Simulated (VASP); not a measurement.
# TeAs (R-3m) in VASP: notebook, part 2 of 2

VASP 6.6.1.

## 4. Single point, PBEsol+D3(BJ)

Input file INCAR:

```
PREC     = Accurate       # precision mode
ENCUT    = 520            # plane-wave cutoff, eV
EDIFF    = 1E-6           # SCF threshold, eV
ISMEAR   = 0              # smearing method
SIGMA    = 0.15           # smearing width, eV
LREAL    = False          # projectors in reciprocal space
LASPH    = True           # aspherical terms in the spheres
NELM     = 100            # most SCF steps
ALGO     = Normal         # electronic algorithm
ISIF     = 2              # what is computed and relaxed
LWAVE    = False          # write WAVECAR
LCHARG   = False          # write CHGCAR
GGA      = PS             # functional
IVDW     = 12             # dispersion correction
NBANDS   = 12             # bands
```

Input file KPOINTS:

```
regular mesh
0
Gamma
  16 16 16
```

Input file POSCAR:

```
TeAs
1.0
    0.7233826045      3.3699043283      3.3699043283
    3.3699043283      0.7233826045      3.3699043283
    3.3699043283      3.3699043283      0.7233826045
Te As
1 1
Direct
    0.5000000000      0.5000000000      0.5000000000
    0.0000000000      0.0000000000      0.0000000000
```

Potentials or basis: VASP PAW PBE potentials, release 64 (Te, As).

Launch:

```bash
cat potpaw_PBE.64/Te/POTCAR potpaw_PBE.64/As/POTCAR > POTCAR
mpirun -np 1 vasp_std > vasp.out
```

OUTCAR:

```text
PREC = Accurate
   ENCUT = 520
   EDIFF = 1E-6
   ISMEAR = 0
   LREAL = False
   LASPH = True
   NELM = 100
   ISIF = 2
   GGA = PS
   IVDW = 12
 IVDW          = 12

 ion  position               nearest neighbor table
   1  0.500  0.500  0.500-   2 3.05   2 3.05   2 3.05   2 3.05   2 3.05   2 3.05
   2  0.000  0.000  0.000-   1 3.05   1 3.05   1 3.05   1 3.05   1 3.05   1 3.05

  LATTYP: Found a trigonal (rhomboedric) cell.
 ALAT       =     4.8203519328
 COS(alpha) =     0.6985651702

  Lattice vectors:

 A1 = (   0.7233826045,   3.3699043283,   3.3699043283)
 A2 = (   3.3699043283,   0.7233826045,   3.3699043283)
 A3 = (   3.3699043283,   3.3699043283,   0.7233826045)

Analysis of symmetry for initial positions (statically):
=====================================================================
 Subroutine PRICEL returns:
 Original cell was already a primitive cell.

 Routine SETGRP: Setting up the symmetry group for a
 trigonal (rhombohedral) supercell.

 Subroutine GETGRP returns: Found 12 space group operations
 (whereof 12 operations were pure point group operations)
 out of a pool of 12 trial point group operations.

The static configuration has the point symmetry D_3d.

Analysis of symmetry for dynamics (positions and initial velocities):
=====================================================================
 Subroutine PRICEL returns:
 Original cell was already a primitive cell.

 Routine SETGRP: Setting up the symmetry group for a
 trigonal (rhombohedral) supercell.

 Subroutine GETGRP returns: Found 12 space group operations
 (whereof 12 operations were pure point group operations)
 out of a pool of 12 trial point group operations.

The dynamic configuration has the point symmetry D_3d.

 Subroutine INISYM returns: Found 12 space group operations
 (whereof 12 operations are pure point group operations),
 and found     1 'primitive' translations

----------------------------------------------------------------------------------------

                                     Primitive cell

  volume of cell :      52.2728

  direct lattice vectors                    reciprocal lattice vectors
     0.723382605  3.369904328  3.369904328    -0.207239318  0.170615128  0.170615128
     3.369904328  0.723382605  3.369904328     0.170615128 -0.207239318  0.170615128
     3.369904328  3.369904328  0.723382605     0.170615128  0.170615128 -0.207239318

  length of vectors
     4.820351933  4.820351933  4.820351933     0.318067884  0.318067884  0.318067884

  position of ions in fractional coordinates (direct lattice)
     0.500000000  0.500000000  0.500000000
     0.000000000  0.000000000  0.000000000

  ion indices of the primitive-cell ions
   primitive index   ion index
                 1           1
                 2           2

----------------------------------------------------------------------------------------

 KPOINTS: regular mesh

Automatic generation of k-mesh.
 Grid dimensions read from file:
 generate k-points for:   16   16   16

 Generating k-lattice:

  Cartesian coordinates                     Fractional coordinates (reciprocal lattice)
    -0.012952457  0.010663446  0.010663446     0.062500000  0.000000000  0.000000000
     0.010663446 -0.012952457  0.010663446     0.000000000  0.062500000  0.000000000
     0.010663446  0.010663446 -0.012952457     0.000000000  0.000000000  0.062500000
[... 40 lines left out ...]
   number of dos      NEDOS =    301   number of ions     NIONS =      2
   total plane-waves  NPLWV =  46656
   dimension x,y,z NGX =    36 NGY =   36 NGZ =   36
   dimension x,y,z NGXF=    72 NGYF=   72 NGZF=   72
   ions per type =               1   1
   NGX,Y,Z   is equivalent  to a cutoff of  12.42, 12.42, 12.42 a.u.
   NGXF,Y,Z  is equivalent  to a cutoff of  24.83, 24.83, 24.83 a.u.
 SYSTEM =  unknown system
   PREC   = accura    normal or accurate (medium, high low for compatibility)
   ISTART =      0    job   : 0-new  1-cont  2-samecut
   ICHARG =      2    charge: 1-file 2-atom 10-const
   ISPIN  =      1    spin polarized calculation?
   LNONCOLLINEAR =      F non collinear calculations
   LSORBIT =      F    spin-orbit coupling
   LASPH  =      T    aspherical Exc in radial PAW
   ENCUT  =  520.0 eV  38.22 Ry    6.18 a.u.   8.96  8.96  8.96*2*pi/ulx,y,z
   NELM   =    100;   NELMIN=  2; NELMDL= -5     # of ELM steps
   EDIFF  = 0.1E-05   stopping-criterion for ELM
   LREAL  =      F    real-space projection
   EDIFFG = 0.1E-04   stopping-criterion for IOM
   NSW    =      0    number of steps for IOM
   IBRION =     -1    ionic relax: 0-MD 1-quasi-New 2-CG
   NFREE  =      0    steps in history (QN), initial steepest desc. (CG)
   ISIF   =      2    stress and relaxation
   ISYM   =      2    0-nonsym 1-usesym 2-fastsym
   POTIM  = 0.5000    time-step for ionic-motion
   TEBEG  =    0.0;   TEEND  =   0.0 temperature during run
   PSTRESS=    0.0 pullay stress
   NELECT =      11.0000    total number of electrons
   NUPDOWN=      -1.0000    fix difference up-down
   EMIN   =  10.00;   EMAX   =-10.00  energy-range for DOS
   EFERMI =   0.00;   METHOD = LEGACY
   ISMEAR =     0;   SIGMA  =   0.15  broadening in eV -4-tet -1-fermi 0-gaus
   EFERMI_NEDOS =   21; number of points for ismear=-14 and -15
   IALGO  =     38    algorithm
   IMIX   =      4    mixing-type and parameters
     AMIX     =   0.40;   BMIX     =  1.00
     AMIX_MAG =   1.60;   BMIX_MAG =  1.00
  volume/ion in A,a.u.               =      26.14       176.38
  Fermi-wavevector in a.u.,A,eV,Ry     =   0.973749  1.840120 12.900881  0.948188
  Thomas-Fermi vector in A             =   2.104154
   LORBIT       =      0    0 simple, 1 ext, 2 COOP (PROOUT), +10 PAW based schemes
   GGA     = PS    functional components
   LHFCALC =     F    Hartree Fock is set to
   AEXX    =    0.0000 exact exchange contribution
   IVDW    =    12    specifies the selected vdW correction
   LEPSILON=     F    determine dielectric tensor
   LRPA    =     F    only Hartree local field effects (RPA)
 non-spin polarized calculation
 Gauss-broadening in eV      SIGMA  =   0.15
  energy-cutoff  :      520.00
  volume of cell :       52.27
 maximum number of plane-waves:      1427
   NGX = 17   NGY = 17   NGZ = 17

 number of electron      11.0000000 magnetization

 Free energy of the ion-electron system (eV)
  ---------------------------------------------------
  ext. energy  EPLUGINS =         0.00000000
  ---------------------------------------------------
  free energy    TOTEN  =        -8.10550466 eV

  energy without entropy =       -8.09131256  energy(sigma->0) =       -8.09840861

 E-fermi :   6.0050     XC(G=0):  -9.9913

 val. band max:        6.0024808555   @ k =  -0.3125   0.3125   0.0000
 cond. band min:       6.0108025848   @ k =  -0.2500   0.2500   0.1875
 fundamental gap:      0.0083217293
 Fermi energy:         6.0050124466

 k-point     1 :       0.0000    0.0000    0.0000
  band No.  band energies     occupation
      1      -7.8164      2.00000
      2      -1.9805      2.00000
      3       1.3754      2.00000
      4       5.5526      1.99998
      5       5.5526      1.99998
      6       8.5386      0.00000
      7       8.5386      0.00000
      8      10.0423      0.00000
      9      10.6039      0.00000
     10      13.0595      0.00000
     11      13.0595      0.00000
     12      14.1471      0.00000
[... 331 lines left out ...]
 k-point    24 :      -0.0625    0.0625    0.0000
  band No.  band energies     occupation
      1      -7.6758      2.00000
      2      -2.0377      2.00000
      3       1.5126      2.00000
      4       5.0209      2.00000
      5       5.3621      2.00000
      6       7.7080      0.00000
      7       8.1587      0.00000
      8       9.5457      0.00000
      9      11.2461      0.00000
     10      12.2961      0.00000
     11      13.5917      0.00000
     12      14.3780      0.00000

 [... further k-points ...]

------------------------ aborting loop because EDIFF is reached ----------------------------------------

 Edisp (eV)   -0.81568

 E8    (eV) :    -0.5409

  FORCE on cell =-STRESS in cart. coord.  units (eV):
  Direction    XX          YY          ZZ          XY          YZ          ZX
  --------------------------------------------------------------------------------------
  -------------------------------------------------------------------------------------
  Total      -2.56202    -2.56202    -2.56202    -1.21878    -1.21878    -1.21878
  in kB     -78.52676   -78.52676   -78.52676   -37.35604   -37.35604   -37.35604
  external pressure =      -78.53 kB  Pullay stress =        0.00 kB

 VOLUME and BASIS-vectors are now :
 -----------------------------------------------------------------------------
  energy-cutoff  :      520.00
  volume of cell :       52.27
      direct lattice vectors                 reciprocal lattice vectors
     0.723382605  3.369904328  3.369904328    -0.207239318  0.170615128  0.170615128
     3.369904328  0.723382605  3.369904328     0.170615128 -0.207239318  0.170615128
     3.369904328  3.369904328  0.723382605     0.170615128  0.170615128 -0.207239318

 POSITION                                       TOTAL-FORCE (eV/Angst)
 -----------------------------------------------------------------------------------
      3.73160      3.73160      3.73160        -0.000000     -0.000000      0.000000
      0.00000      0.00000      0.00000         0.000000      0.000000     -0.000000
 -----------------------------------------------------------------------------------
    total drift:                                0.000000      0.000000      0.000000

  FREE ENERGIE OF THE ION-ELECTRON SYSTEM (eV)
  ---------------------------------------------------
  free  energy   TOTEN  =        -8.9211855784 eV

  energy  without entropy=       -8.9069934743  energy(sigma->0) =       -8.91408953
```

Wall time 4.7 min (1 thread of Intel Xeon Platinum 8259CL at 2.50GHz (Skylake/Cascade Lake), shared host); peak memory 0.44 GiB.

What came out:

```
Free energy                : -8.9212 eV
Pressure                   : -7.9 GPa
Band gap on the k mesh     : zero (an odd number of electrons rules out a gap without spin polarisation)
Dispersion energy per atom : -0.408 eV
```

Stress tensor (GPa, compression positive):
```
-7.85 -3.74 -3.74
-3.74 -7.85 -3.74
-3.74 -3.74 -7.85
```

Caveat: the cell stands under tension; the PAW data sets were made with another functional, which shifts forces and pressure a little; spin-orbit coupling is left out, which moves the levels of the heavy elements.

## 5. Single point, PBEsol+D3(BJ)

Input file INCAR:

```
ALGO     = Normal         # electronic algorithm
EDIFF    = 1E-6           # SCF threshold, eV
ENCUT    = 520            # plane-wave cutoff, eV
GGA      = PS             # functional
ISIF     = 2              # what is computed and relaxed
ISMEAR   = 0              # smearing method
IVDW     = 12             # dispersion correction
LASPH    = True           # aspherical terms in the spheres
LCHARG   = False          # write CHGCAR
LREAL    = False          # projectors in reciprocal space
LWAVE    = False          # write WAVECAR
NBANDS   = 12             # bands
NELM     = 100            # most SCF steps
PREC     = Accurate       # precision mode
SIGMA    = 0.15           # smearing width, eV
```

Input file KPOINTS:

```
k-points
0
Gamma
  16 16 16
```

Input file POSCAR:

```
TeAs
1.0
   -0.9382822118      2.5802760823      2.5802760823
    2.5802760823     -0.9382822118      2.5802760823
    2.5802760823      2.5802760823     -0.9382822118
Te As
1 1
Direct
    0.5000000000      0.5000000000      0.5000000000
    0.0000000000      0.0000000000      0.0000000000
```

Launch:

```bash
cat potpaw_PBE.64/Te/POTCAR potpaw_PBE.64/As/POTCAR > POTCAR
mpirun -np 1 vasp_std > vasp.out
```

Run time: 3.3 min. Hardware: 1 thread of Intel Xeon Platinum 8259CL at 2.50GHz (Skylake/Cascade Lake), shared host; peak memory 0.4 GiB.

The run converged. Its results:

```yaml
Free_energy: -8.6918 eV
Pressure: -10.0 GPa
Band_gap_on_the_k_mesh: zero (an odd number of electrons rules out a gap without spin polarisation)
Dispersion_energy_per_atom: -0.406 eV
```

Stress tensor (GPa, compression positive):
```
-10.03   2.64   2.64
  2.64 -10.03   2.64
  2.64   2.64 -10.03
```

Levels at points of the mesh, in eV from the Fermi level:
```tsv
k point	band 2	band 3	band 4	band 5	band 6	band 7	band 8	band 9
(0.00, 0.00, 0.00)	-7.90	-2.81	-2.81	-1.25	2.51	3.66	3.66	3.94
(0.50, 0.00, 0.00)	-11.10	-1.71	-0.88	-0.63	-0.32	0.35	0.70	6.32
(0.50, 0.50, 0.00)	-9.73	-5.71	-5.34	-0.78	1.74	3.22	3.34	4.49
(0.50, 0.50, 0.50)	-9.74	-3.18	-2.93	-2.93	-2.49	-2.35	-2.35	11.27
```

Caveat: the cell stands under tension; the PAW data sets were made with another functional, which shifts forces and pressure a little; spin-orbit coupling is left out, which moves the levels of the heavy elements.

## 6. Summary

```csv
cell,gap on the mesh (eV),pressure (GPa)
"a = 5.770 Å, angles 33.6°, 2 atoms",none,-10.1
"a = 3.849 Å, angles 75.3°, 2 atoms",none,-8.3
"a = 4.820 Å, angles 45.7°, 2 atoms",none,-7.9
"a = 3.768 Å, angles 82.7°, 2 atoms",none,-10.0
```

Alike in all rows: task single point; level PBEsol+D3(BJ); potentials or basis VASP PAW PBE potentials, release 64 (Te, As); no spin polarisation; k mesh 16 × 16 × 16; cutoff (eV) 520; smearing gaussian 0.15 eV.

Caveats: the cell stands under tension; the PAW data sets were made with another functional, which shifts forces and pressure a little; spin-orbit coupling is left out, which moves the levels of the heavy elements.

Total energies depend on the potentials used, so only differences within one code and one set of settings carry meaning.
